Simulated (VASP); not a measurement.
# ZrO2: what each functional gives for the gap, part 3 of 3

How does the band gap of ZrO2 depend on the functional? The starting structure is a measured crystal structure from the Crystallography Open Database. Cell and atoms stay as given. Meshes and data sets differ where the inputs say so.

VASP 6.6.1.

Results so far: LDA 3.887 eV; PBE 4.005 eV; r2SCAN 4.541 eV; TB-mBJ 5.000 eV; LDA + spin-orbit coupling 3.883 eV; r2SCAN + spin-orbit coupling 4.537 eV; TB-mBJ + spin-orbit coupling 4.997 eV.

## Step 9: Bands with HSE06

Level of this step: HSE06; plane waves and PAW (Zr_sv, O) (VASP).

HSE06 mixes in a quarter of exact exchange at short range, at far higher cost; in semiconductors this cures much of the gap error, while metals seldom gain. This run uses a 4×4×3 mesh. Its starting orbitals come from a semilocal run on the same mesh, not shown.

File INCAR:

```
SYSTEM = ZrO2
PREC = Accurate
ENCUT = 460
EDIFF = 1E-06
NELM = 100
ISMEAR = 0
SIGMA = 0.03
LREAL = .FALSE.
ALGO = Normal
LHFCALC = .TRUE.
AEXX = 0.25
GGA = PE
HFSCREEN = 0.2
LASPH = .TRUE.
NBANDS = 30
PRECFOCK = Fast
LORBIT = 11
LWAVE = .FALSE.
LCHARG = .FALSE.
KPAR = 4
```

File POSCAR:

```
ZrO2
1.0
    3.5961000000      0.0000000000      0.0000000000
    0.0000000000      3.5961000000      0.0000000000
    0.0000000000      0.0000000000      5.1770000000
Zr O
2 4
Direct
    0.5000000000      0.5000000000      0.5000000000
    0.0000000000      0.0000000000      0.0000000000
    0.5000000000      0.0000000000      0.7970000000
    0.5000000000      0.0000000000      0.2970000000
    0.0000000000      0.5000000000      0.7030000000
    0.0000000000      0.5000000000      0.2030000000
```

File KPOINTS:

```
Automatic mesh
0
Gamma
4 4 3
0 0 0
```

File KPOINTS_OPT:

```
Line mode
8
Line-mode
Reciprocal
  0.00000000   0.00000000   0.00000000 GAMMA
  0.00000000   0.50000000   0.00000000 X

  0.00000000   0.50000000   0.00000000 X
  0.50000000   0.50000000   0.00000000 M

  0.50000000   0.50000000   0.00000000 M
  0.00000000   0.00000000   0.00000000 GAMMA

  0.00000000   0.00000000   0.00000000 GAMMA
  0.00000000   0.00000000   0.50000000 Z

  0.00000000   0.00000000   0.50000000 Z
  0.00000000   0.50000000   0.50000000 R

  0.00000000   0.50000000   0.50000000 R
  0.50000000   0.50000000   0.50000000 A

  0.50000000   0.50000000   0.50000000 A
  0.00000000   0.00000000   0.50000000 Z

  0.00000000   0.50000000   0.00000000 X
  0.00000000   0.50000000   0.50000000 R

  0.50000000   0.50000000   0.00000000 M
  0.50000000   0.50000000   0.50000000 A
```

Potentials, in the order of the species: Zr_sv and O (PBE family, release 64).

Command:

```bash
$ mpirun -np 4 vasp_std
```

The log of the run:

```text
[banner, memory and clock lines left out]
running    4 mpi-ranks, on    1 nodes
[...]
LDA part: xc-table for (Slater+PW92), standard interpolation
 found WAVECAR, reading the header
 POSCAR, INCAR and KPOINTS ok, starting setup
[...]
reading WAVECAR
 the WAVECAR file was read successfully
 initial charge from wavefunction
 entering main loop
       N       E                     dE             d eps       ncg     rms          rms(c)
DAV:   1    -0.695585303850E+02   -0.69559E+02   -0.32635E+00   750   0.123E+01    0.269E+00
DAV:   2    -0.694703144628E+02    0.88216E-01   -0.23603E-01   794   0.402E+00    0.126E+00
DAV:   3    -0.694572225075E+02    0.13092E-01   -0.15569E-01   786   0.219E+00    0.651E-01
DAV:   4    -0.694594579944E+02   -0.22355E-02   -0.10672E-02  1024   0.552E-01    0.394E-01
DAV:   5    -0.694579592710E+02    0.14987E-02   -0.38502E-03   798   0.418E-01    0.164E-01
DAV:   6    -0.694579488524E+02    0.10419E-04   -0.66208E-04   852   0.166E-01    0.848E-02
[...]
DAV:   9    -0.694578697831E+02    0.56232E-06   -0.50649E-06   790   0.175E-02
   1 F= -.69457870E+02 E0= -.69457870E+02  d E =-.132145E-27
 Start KPOINTS_OPT (optional k-point list driver)
k-point batch [1-12\72]
       N       E                     dE             ncg
DAV:   1     0.753443682911E+03   -0.97016E+04      720
DAV:   2    -0.488174385391E+04   -0.56352E+04      814
DAV:   3    -0.553547579488E+04   -0.65373E+03     1118
DAV:   4    -0.558368175682E+04   -0.48206E+02     1008
DAV:   5    -0.558561341485E+04   -0.19317E+01     1042
DAV:   6    -0.558566570178E+04   -0.52287E-01     1038
DAV:   7    -0.558566689202E+04   -0.11902E-02      998
DAV:   8    -0.558566692352E+04   -0.31500E-04      968
DAV:   9    -0.558566692428E+04   -0.76922E-06      510
[...]
k-point batch [61-72\72]
       N       E                     dE             ncg
DAV:   1     0.674178627143E+03   -0.18962E+05      720
DAV:   2    -0.487262941366E+04   -0.55468E+04      822
DAV:   3    -0.551062147148E+04   -0.63799E+03     1114
DAV:   4    -0.556061994787E+04   -0.49998E+02     1028
[...]
DAV:   8    -0.556275116800E+04   -0.42054E-04      984
DAV:   9    -0.556275116930E+04   -0.12940E-05      512
DAV:  10    -0.556275116940E+04   -0.10538E-06      504
```

Wall time 12 min (4 MPI ranks of AMD EPYC 9R45, shared host); peak memory 1.2 GiB.

Parts of OUTCAR (step 9):

```text
 POSITION                                       TOTAL-FORCE (eV/Angst)
 -----------------------------------------------------------------------------------
      1.79805      1.79805      2.58850        -0.000000      0.000000      0.000000
      0.00000      0.00000      0.00000        -0.000000      0.000000      0.000000
      1.79805      0.00000      4.12607         0.000000      0.000000      0.069381
      1.79805      0.00000      1.53757         0.000000      0.000000      0.069381
      0.00000      1.79805      3.63943        -0.000000      0.000000     -0.069381
      0.00000      1.79805      1.05093        -0.000000     -0.000000     -0.069381
 -----------------------------------------------------------------------------------
    total drift:                               -0.000001      0.000008     -0.000000

  FREE ENERGIE OF THE ION-ELECTRON SYSTEM (eV)
  ---------------------------------------------------
  free  energy   TOTEN  =       -69.4578697831 eV

  energy  without entropy=      -69.4578697831  energy(sigma->0) =      -69.45786978

[... 1 part as in an earlier step ...]

[... 2 further parts left out ...]
[key lines of the parts left out:]
E-fermi :   5.6064
```

HSE06 gives a least gap of 5.691 eV, and a least direct gap of 5.788 eV. The least gap is +1.804 eV from that of LDA, on another mesh, which alone can move a gap by some hundredths of an eV.

## Step 10: The runs compared

```
                       level  gap (eV)  least direct gap (eV)   mesh  core minutes
                         LDA     3.887                  4.005  6×6×4           1.4
                         PBE     4.005                  4.122  6×6×4          1.47
                      r2SCAN     4.541                  4.664  6×6×4          5.53
                      TB-mBJ       5.0                  5.066  6×6×4          5.07
   LDA + spin-orbit coupling     3.883                   3.99  6×6×4          4.87
r2SCAN + spin-orbit coupling     4.537                  4.647  6×6×4          26.8
TB-mBJ + spin-orbit coupling     4.997                  5.056  6×6×4          11.9
                       HSE06     5.691                  5.788  4×4×3          49.9
```

Core minutes are wall time times ranks of the run shown, on a shared host.

## Step 11: What came out

```yaml
gap_lda: 3.887 eV
gap_pbe: 4.005 eV
gap_r2scan: 4.541 eV
gap_tb_mbj: 5.000 eV
gap_lda_spin_orbit_coupling: 3.883 eV
gap_r2scan_spin_orbit_coupling: 4.537 eV
gap_tb_mbj_spin_orbit_coupling: 4.997 eV
gap_hse06: 5.691 eV
```

In words: Without spin-orbit coupling the gap of ZrO2 runs from 3.887 eV (LDA) to 5.691 eV (HSE06). HSE06 gives +1.69 eV from PBE, on another mesh, which alone can move a gap by some hundredths of an eV. TB-mBJ lies -0.69 eV from HSE06, on another mesh, which alone can move a gap by some hundredths of an eV. Spin-orbit coupling changes the LDA gap by -0.004 eV. Spin-orbit coupling changes the r2SCAN gap by -0.004 eV. Spin-orbit coupling changes the TB-mBJ gap by -0.002 eV. These are gaps between Kohn-Sham or generalised Kohn-Sham levels of a static lattice, without excitons or temperature. Further runs on this material are not shown.

[Lines on the potential files, build, host, timing and source positions are cut from VASP's logs without a mark.]

[Logs are printed without paths, hosts, clocks, repeated set-up lines and the standing remarks that a program may print on its own settings, such as how far it seeks lower states.]

[Hosts, paths, dates, database ids (printed as entryN), source tags and the programs' standing remarks are cut or masked in the printed files.]
